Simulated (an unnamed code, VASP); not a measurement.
TePd: VASP beside the unnamed code

```
Te Pd
1.0
     4.15723    0.00000    0.00000
    -2.07861    3.60026    0.00000
     0.00000    0.00000    5.61821
Te Pd
2 2
Direct
  0.33333 0.66667 0.25000
  0.66667 0.33333 0.75000
  0.00000 0.00000 0.00000
  0.00000 0.00000 0.50000
```

Alike in both runs: functional PBEsol; k mesh 12 × 12 × 8; occupations gaussian, width 0.1 eV; no spin polarisation.

The unnamed code relaxed the structure, and its values are those at the end. VASP's run is a single point on that final structure, the one shown.

|  | VASP | unnamed code |
| --- | --- | --- |
| version | VASP 6.6.1 | unnamed code |
| potentials or method | VASP PAW PBE potentials, release 64 (Te, Pd), cutoff 500 eV | scalar-relativistic, plane waves, PAW |
| valence electrons in the cell | 32 | 68 |

|  | VASP | unnamed code | unnamed code less VASP |
| --- | --- | --- | --- |
| gap on the k mesh at the Fermi level (eV) | none | none | - |
| pressure (GPa) | 0.0 | 0.0 | +0.03 |

VASP's potentials were made for PBE, not for PBEsol. A gap of «none» marks a metal or a gap that the smearing closes. VASP's potentials hold 32 valence electrons a cell and the unnamed code's 68, so a difference there can come from the potentials and not from the codes.

Spin-orbit coupling is off throughout.

How long it took:

|  | VASP | unnamed code |
| --- | --- | --- |
| wall time | not given | 289 s |
| run on | 1 core | 1 thread |
| processor | Intel Xeon 6975P-C | AMD EPYC (Zen 3) |
| launch command | `mpirun -np 1 vasp_std > vasp.out` | `dft run input.yaml --threads 1 --pin off --max-ram 3072MiB --backend cpu --events-out ev --progress --plain --runs-dir out` |

Each run was timed once on a host shared with other jobs, which can slow it. The unnamed code's time covers its whole relaxation, of 7 steps. The unnamed code was a development build. These times show the scale of the cost.
